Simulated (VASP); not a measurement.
# MgPd (Pm-3m) in VASP: further runs, part 2 of 2

VASP 6.6.1. Earlier steps stand in the parts before.

## Step 4: Single point, r2SCAN

POSCAR

```
MgPd
1.0
    3.1600000000      0.0000000000      0.0000000000
    0.0000000000      3.1600000000      0.0000000000
    0.0000000000      0.0000000000      3.1600000000
Mg Pd
1 1
Direct
    0.0000000000      0.0000000000      0.0000000000
    0.5000000000      0.5000000000      0.5000000000
```

INCAR.step1

```
SYSTEM = MgPd
ALGO = Normal ; EDIFF = 1E-4
ENCUT = 520 ; GGA = PE
ISMEAR = -1 ; LASPH = .True.
LCHARG = .False. ; LREAL = .False.
LWAVE = .True. ; NBANDS = 13
NELM = 80 ; PREC = Accurate
SIGMA = 0.1
```

INCAR.step2

```
SYSTEM = MgPd
ALGO = Normal ; EDIFF = 1E-6
ENCUT = 520 ; ISIF = 2
ISMEAR = -1 ; ISTART = 1
LASPH = .True. ; LCHARG = .False.
LMIXTAU = .True. ; LREAL = .False.
LWAVE = .False. ; METAGGA = R2SCAN
NBANDS = 13 ; NELM = 80
PREC = Accurate ; SIGMA = 0.1
```

KPOINTS

```
k-points
0
Gamma
  4 4 4
  0 0 0
```

Run with:

```bash
$ cat potpaw_PBE.64/Mg/POTCAR potpaw_PBE.64/Pd/POTCAR > POTCAR
$ cp INCAR.step1 INCAR
$ mpirun -np 1 vasp_std > vasp.out
$ cp INCAR.step2 INCAR
$ mpirun -np 1 vasp_std > vasp.out
```

Run time: 21 s. Hardware: 1 thread of Intel Xeon Platinum 8259CL at 2.50GHz (Skylake/Cascade Lake), shared host; peak memory 0.14 GiB.

The run converged. Its results:

```
Free energy            : -28.3741 eV
Pressure               : 0.9 GPa
Band gap on the k mesh : zero (bands 6 and 7 overlap by 3.90 eV)
```

Levels at points of the mesh, in eV from the Fermi level:
```
           k point  band 4  band 5  band 6  band 7  band 8  band 9
(0.00, 0.00, 0.00)   -2.08   -2.08   -2.08    7.65    7.65    7.65
(0.50, 0.00, 0.00)   -2.88   -2.88   -1.98   -0.19    9.02   11.11
(0.50, 0.50, 0.00)   -2.76   -1.31   -0.18   -0.18    2.94    5.73
(0.50, 0.50, 0.50)   -1.27   -1.27    3.71    3.71    3.71    7.35
```

Caveat: the k points lie up to 0.50 Å⁻¹ apart, too coarse for converged energies and pressures of a metal; the PAW data sets were made with another functional, which shifts forces and pressure a little.

## Step 5: Single point, r2SCAN

POSCAR is that of step 4.

INCAR.step1

```
PREC = Accurate
ENCUT = 520
ISMEAR = -1
SIGMA = 0.1
LREAL = False
LASPH = True
NELM = 80
NBANDS = 13
GGA = PE
ALGO = Normal
EDIFF = 1E-4
LWAVE = True
LCHARG = False
```

INCAR.step2

```
PREC = Accurate
ENCUT = 520
EDIFF = 1E-6
ISMEAR = -1
SIGMA = 0.1
LREAL = False
LASPH = True
NELM = 80
ALGO = Normal
ISIF = 2
LWAVE = False
LCHARG = False
METAGGA = R2SCAN
LMIXTAU = True
NBANDS = 13
ISTART = 1
```

KPOINTS

```
Automatic mesh
0
Gamma
  6 6 6
```

Potentials or basis: VASP PAW PBE potentials, release 64 (Mg, Pd).

Run with:

```bash
$ cat potpaw_PBE.64/Mg/POTCAR potpaw_PBE.64/Pd/POTCAR > POTCAR
$ cp INCAR.step1 INCAR
$ mpirun -np 1 vasp_std > vasp.out
$ cp INCAR.step2 INCAR
$ mpirun -np 1 vasp_std > vasp.out
```

OUTCAR:

```text
PREC = Accurate
   ENCUT = 520
   EDIFF = 1E-6
   ISMEAR = -1
   LREAL = False
   LASPH = True
   NELM = 80
   ISIF = 2
   METAGGA = R2SCAN
   ISTART = 1

 ion  position               nearest neighbor table
   1  0.000  0.000  0.000-   2 2.74   2 2.74   2 2.74   2 2.74   2 2.74   2 2.74   2 2.74   2 2.74

   2  0.500  0.500  0.500-   1 2.74   1 2.74   1 2.74   1 2.74   1 2.74   1 2.74   1 2.74   1 2.74

  LATTYP: Found a simple cubic cell.
 ALAT       =     3.1600000000

  Lattice vectors:

 A1 = (   3.1600000000,   0.0000000000,   0.0000000000)
 A2 = (   0.0000000000,   3.1600000000,   0.0000000000)
 A3 = (   0.0000000000,   0.0000000000,   3.1600000000)

Analysis of symmetry for initial positions (statically):
=====================================================================
 Subroutine PRICEL returns:
 Original cell was already a primitive cell.

 Routine SETGRP: Setting up the symmetry group for a
 simple cubic supercell.

 Subroutine GETGRP returns: Found 48 space group operations
 (whereof 48 operations were pure point group operations)
 out of a pool of 48 trial point group operations.

[... 168 lines left out ...]
      3       2.4690      2.00000
      4       4.5227      2.00000
      5       4.5227      2.00000
      6       4.5227      2.00000
      7      14.2384      0.00000
      8      14.2384      0.00000
      9      14.2384      0.00000
     10      16.9377      0.00000
     11      16.9377      0.00000
     12      22.3113      0.00000
     13      27.1518      0.00000
[... 290 lines left out ...]
  band No.  band energies     occupation
      1       2.2403      2.00000
      2       2.2403      2.00000
      3       2.2403      2.00000
      4       5.3436      1.99999
      5       5.3436      1.99999
      6      10.2902      0.00000
      7      10.2902      0.00000
      8      10.2902      0.00000
      9      13.9237      0.00000
     10      14.1682      0.00000
     11      14.1682      0.00000
     12      14.1682      0.00000
     13      15.1004      0.00000

------------------------ aborting loop because EDIFF is reached ----------------------------------------

  FORCE on cell =-STRESS in cart. coord.  units (eV):
  Direction    XX          YY          ZZ          XY          YZ          ZX
  --------------------------------------------------------------------------------------
  -------------------------------------------------------------------------------------
  Total       -0.0444418     -0.0444418     -0.0444418      0.0000000      0.0000000     -0.0000000
  in kB       -2.2565299     -2.2565299     -2.2565299      0.0000000      0.0000000     -0.0000000
  external PRESSURE =      -2.2565299 kB  Pullay stress =       0.0000000 kB

 VOLUME and BASIS-vectors are now :
 -----------------------------------------------------------------------------
  energy-cutoff  :      520.00
  volume of cell :       31.55
      direct lattice vectors                 reciprocal lattice vectors
     3.160000000  0.000000000  0.000000000     0.316455696  0.000000000  0.000000000
     0.000000000  3.160000000  0.000000000     0.000000000  0.316455696  0.000000000
     0.000000000  0.000000000  3.160000000     0.000000000  0.000000000  0.316455696

 POSITION                                       TOTAL-FORCE (eV/Angst)
 -----------------------------------------------------------------------------------
      0.00000      0.00000      0.00000         0.000000      0.000000      0.000000
      1.58000      1.58000      1.58000         0.000000      0.000000      0.000000
 -----------------------------------------------------------------------------------
    total drift:                                0.000000     -0.000000     -0.000000

  FREE ENERGIE OF THE ION-ELECTRON SYSTEM (eV)
  ---------------------------------------------------
  free  energy   TOTEN  =       -28.5376171657 eV

  energy  without entropy=      -28.4930263646  energy(sigma->0) =      -28.51532177
```

OSZICAR.step1:

```text
N       E                     dE             d eps       ncg     rms          rms(c)
DAV:   1     0.432077702551E+02    0.43208E+02   -0.57280E+03   568   0.809E+02
DAV:   2    -0.742252473429E+01   -0.50630E+02   -0.46442E+02   585   0.162E+02
DAV:   3    -0.836281642905E+01   -0.94029E+00   -0.93627E+00   640   0.218E+01
DAV:   4    -0.836727660761E+01   -0.44602E-02   -0.44597E-02   585   0.167E+00
DAV:   5    -0.836734306377E+01   -0.66456E-04   -0.66456E-04   615   0.209E-01    0.433E+00
DAV:   6    -0.821919491993E+01    0.14815E+00   -0.16405E+00   570   0.923E+00    0.147E+00
DAV:   7    -0.816596175015E+01    0.53233E-01   -0.22120E-01   565   0.346E+00    0.957E-01
DAV:   8    -0.815161424299E+01    0.14348E-01   -0.10523E-02   575   0.863E-01    0.798E-02
DAV:   9    -0.815151984214E+01    0.94401E-04   -0.44095E-04   602   0.156E-01
   1 F= -.81515198E+01 E0= -.81288258E+01  d E =-.453880E-01
```

Wall time 44 s (1 thread of Intel Xeon Platinum 8259CL at 2.50GHz (Skylake/Cascade Lake), shared host); peak memory 0.14 GiB.

Results:

```
Free energy            : -28.5376 eV
Pressure               : -0.2 GPa
Band gap on the k mesh : zero (bands 6 and 7 overlap by 3.89 eV)
```

Levels at points of the mesh, in eV from the Fermi level:
```csv
k point,band 3,band 4,band 5,band 6,band 7,band 8,band 9,band 10
"(0.00, 0.00, 0.00)",-4.15,-2.09,-2.09,-2.09,7.62,7.62,7.62,10.32
"(0.50, 0.00, 0.00)",-3.45,-2.89,-2.89,-1.99,-0.20,8.99,11.08,11.08
"(0.50, 0.50, 0.00)",-2.77,-2.77,-1.32,-0.22,-0.22,2.92,5.71,14.38
"(0.50, 0.50, 0.50)",-4.37,-1.27,-1.27,3.67,3.67,3.67,7.31,7.55
```

Caveat: the PAW data sets were made with another functional, which shifts forces and pressure a little.

## Step 6: Single point, r2SCAN

POSCAR is that of step 5.

INCAR.step1

```
SYSTEM = MgPd
PREC = Accurate
ENCUT = 520
ISMEAR = -1
SIGMA = 0.1
LREAL = .False.
LASPH = .True.
NELM = 60
NBANDS = 13
GGA = PE
ALGO = Normal
EDIFF = 1E-4
LWAVE = .True.
LCHARG = .False.
```

INCAR.step2

```
SYSTEM = MgPd
PREC = Accurate
ENCUT = 520
EDIFF = 1E-7
ISMEAR = -1
SIGMA = 0.1
LREAL = .False.
LASPH = .True.
NELM = 60
ALGO = Normal
ISIF = 2
LWAVE = .False.
LCHARG = .False.
METAGGA = R2SCAN
LMIXTAU = .True.
NBANDS = 13
ISTART = 1
```

KPOINTS

```
regular mesh
0
Gamma
  7 7 7
  0 0 0
```

Potentials or basis: VASP PAW PBE potentials, release 64 (Mg, Pd).

Run with:

```bash
$ cat potpaw_PBE.64/Mg/POTCAR potpaw_PBE.64/Pd/POTCAR > POTCAR
$ cp INCAR.step1 INCAR
$ mpirun -np 1 vasp_std > vasp.out
$ cp INCAR.step2 INCAR
$ mpirun -np 1 vasp_std > vasp.out
```

It took 43 s on 1 thread of Intel Xeon Platinum 8259CL at 2.50GHz (Skylake/Cascade Lake), shared host; peak memory 0.15 GiB.

It converged, with:

| Quantity | Value |
| --- | --- |
| Free energy | -28.5723 eV |
| Pressure | -0.7 GPa |
| Band gap on the k mesh | zero (bands 6 and 7 overlap by 1.88 eV) |

Levels at points of the mesh, in eV from the Fermi level:
| k point | band 2 | band 3 | band 4 | band 5 | band 6 | band 7 | band 8 | band 9 | band 10 | band 11 |
| --- | --- | --- | --- | --- | --- | --- | --- | --- | --- | --- |
| (0.00, 0.00, 0.00) | -4.46 | -4.46 | -2.41 | -2.41 | -2.41 | 7.32 | 7.32 | 7.32 | 10.02 | 10.02 |

Caveat: the PAW data sets were made with another functional, which shifts forces and pressure a little.

## Step 7: Single point, r2SCAN

POSCAR is that of step 6.

INCAR.step1

```
SYSTEM = MgPd
ALGO     = Normal         ! electronic algorithm
EDIFF    = 1E-4           ! SCF threshold, eV
ENCUT    = 520            ! plane-wave cutoff, eV
GGA      = PE             ! functional
ISMEAR   = -1             ! smearing method
LASPH    = .True.         ! aspherical terms in the spheres
LCHARG   = .False.        ! write CHGCAR
LREAL    = .False.        ! projectors in reciprocal space
LWAVE    = .True.         ! write WAVECAR
NBANDS   = 13             ! bands
NELM     = 80             ! most SCF steps
PREC     = Accurate       ! precision mode
SIGMA    = 0.1            ! smearing width, eV
```

INCAR.step2

```
SYSTEM = MgPd
ALGO     = Normal         ! electronic algorithm
EDIFF    = 1E-7           ! SCF threshold, eV
ENCUT    = 520            ! plane-wave cutoff, eV
ISIF     = 2              ! what is computed and relaxed
ISMEAR   = -1             ! smearing method
ISTART   = 1            
LASPH    = .True.         ! aspherical terms in the spheres
LCHARG   = .True.         ! write CHGCAR
LELF     = .True.         ! ELF
LMIXTAU  = .True.       
LREAL    = .False.        ! projectors in reciprocal space
LVHAR    = .True.       
LWAVE    = .False.        ! write WAVECAR
METAGGA  = R2SCAN         ! meta-GGA
NBANDS   = 13             ! bands
NELM     = 80             ! most SCF steps
PREC     = Accurate       ! precision mode
SIGMA    = 0.1            ! smearing width, eV
```

KPOINTS

```
k-points
0
Gamma
  9 9 9
  0 0 0
```

Run with:

```bash
$ cat potpaw_PBE.64/Mg/POTCAR potpaw_PBE.64/Pd/POTCAR > POTCAR
$ cp INCAR.step1 INCAR
$ mpirun -np 1 vasp_std > vasp.out
$ cp INCAR.step2 INCAR
$ mpirun -np 1 vasp_std > vasp.out
```

Run time: 61 s. Hardware: 1 thread of Intel Xeon Platinum 8259CL at 2.50GHz (Skylake/Cascade Lake), shared host; peak memory 0.15 GiB.

It converged, with:

- Free energy: -28.5663 eV
- Pressure: -0.6 GPa
- Band gap on the k mesh: zero (bands 6 and 7 overlap by 2.54 eV)

Levels at points of the mesh, in eV from the Fermi level:
```tsv
k point	band 3	band 4	band 5	band 6	band 7	band 8	band 9	band 10
(0.00, 0.00, 0.00)	-4.36	-2.30	-2.30	-2.30	7.42	7.42	7.42	10.12
```

Caveat: the PAW data sets were made with another functional, which shifts forces and pressure a little.

## Step 8: Overview

| k mesh | gap on the mesh (eV) | pressure (GPa) |
| --- | --- | --- |
| 2 × 2 × 2 | none | 9.7 |
| 3 × 3 × 3 | 2.51 | -3.9 |
| 4 × 4 × 4 | none | 0.9 |
| 6 × 6 × 6 | none | -0.2 |
| 7 × 7 × 7 | none | -0.7 |
| 9 × 9 × 9 | none | -0.6 |

Alike in all rows: task single point; level r2SCAN; potentials or basis VASP PAW PBE potentials, release 64 (Mg, Pd); no spin polarisation; cell as given; cutoff (eV) 520; smearing fermi-dirac 0.1 eV.

Caveats: some runs use coarse meshes; the PAW data sets were made with another functional, which shifts forces and pressure a little; an odd mesh through Γ misses points on the zone boundary, where band edges can lie (at least some runs).

Total energies depend on the potentials used, so only differences within one code and one set of settings carry meaning.
